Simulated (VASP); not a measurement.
# MgO: G0W0 on PBE, by tags set and frequency points

MgO, P6_3/mmc (no. 194), 4 atoms in the cell. PBE, GW; PAW potentials Mg_GW, O_GW (PBE set).

| Tags set | Frequency points | Quasiparticle gap on the mesh (eV) | Gap of the starting point on the mesh (eV) | Quasiparticle gap at the zone centre (eV) | Starting gap at the zone centre (eV) | Correction of the gap between the band edges on the mesh (eV) |
|---|---|---|---|---|---|---|
| NOMEGA = 48, OMEGAMAX left out | 48 | 5.65 | 3.44 | 5.65 | 3.44 | 2.21 |
| NOMEGA = 48, OMEGAMAX = 30 | 48 | 5.69 | 3.44 | 5.69 | 3.44 | 2.25 |
| NOMEGA = 96, OMEGAMAX left out | 96 | 5.64 | 3.44 | 5.64 | 3.44 | 2.21 |
| NOMEGA = 96, OMEGAMAX = 30 | 96 | 5.65 | 3.44 | 5.65 | 3.44 | 2.21 |
| NOMEGA = 96, OMEGAMAX = 20 | 96 | 5.65 | 3.44 | 5.65 | 3.44 | 2.21 |
| NOMEGA = 96, OMEGAMAX = 60 | 96 | 5.69 | 3.44 | 5.69 | 3.44 | 2.25 |
| NOMEGA = 200, OMEGAMAX left out | 200 | 5.63 | 3.44 | 5.63 | 3.44 | 2.19 |
| NOMEGA = 200, OMEGAMAX = 30 | 200 | 5.64 | 3.44 | 5.64 | 3.44 | 2.20 |

Limits: the gaps are those between levels on the 3 × 3 × 2 mesh, and the dielectric constant is that of this mesh, not the crystal's own; the mesh is coarse, so gaps may be off by 0.1 eV or more.

## Input of the first row

INCAR.step1:
```
SYSTEM = MgO
PREC     = Accurate       ! precision mode
ENCUT    = 500            ! plane-wave cutoff, eV
ISMEAR   = 0              ! smearing method
SIGMA    = 0.05           ! smearing width, eV
LASPH    = .True.         ! aspherical terms in the spheres
LREAL    = .False.        ! projectors in reciprocal space
GGA      = PE             ! functional
ALGO     = Normal         ! electronic algorithm
EDIFF    = 1E-8           ! SCF threshold, eV
NELM     = 150            ! most SCF steps
LWAVE    = .True.         ! write WAVECAR
LCHARG   = .False.        ! write CHGCAR
KPAR     = 2             
```

INCAR.step2, as INCAR.step1 but for:
```
- ALGO = Normal
- NELM = 150
+ ALGO = Exact
+ NELM = 1
+ ISTART = 1
+ NBANDS = 208
+ LOPTICS = .True.
```

INCAR.step3, as INCAR.step2 but for:
```
- ALGO = Exact
- NELM = 1
- EDIFF = 1E-8
- LWAVE = .True.
- LOPTICS = .True.
+ ALGO = EVGW0
+ NBANDSGW = 12
+ ENCUTGW = 160
+ NOMEGA = 48
+ PRECFOCK = Fast
+ LWAVE = .False.
+ NELMGW = 1
```

KPOINTS:
```
k-points
0
Gamma
  3 3 2
```

POSCAR:
```
MgO
1.0
    3.4863778627      0.0000000000      0.0000000000
   -1.7431889314      3.0192917963      0.0000000000
    0.0000000000      0.0000000000      4.1780412200
Mg O
2 2
Direct
    0.3333333333      0.6666666667      0.2500000000
    0.6666666667      0.3333333333      0.7500000000
    0.3333333333      0.6666666667      0.7500000000
    0.6666666667      0.3333333333      0.2500000000
```

Commands (each step's output is kept before the next begins):
```
cat potpaw_PBE.64/Mg_GW/POTCAR potpaw_PBE.64/O_GW/POTCAR > POTCAR
cp INCAR.step1 INCAR
mpirun -np 4 vasp_std > vasp.out
cp INCAR.step2 INCAR
mpirun -np 4 vasp_std > vasp.out
cp INCAR.step3 INCAR
mpirun -np 4 vasp_std > vasp.out
```

Changes of the last row against the first:
```
(step 3)
- NOMEGA = 48
+ NOMEGA = 200
+ OMEGAMAX = 30
```

VASP 6.6.1 took 25 s on 4 cores (Intel Xeon Platinum 8124M @ 3.00GHz (Skylake/Cascade Lake)), a shared host.
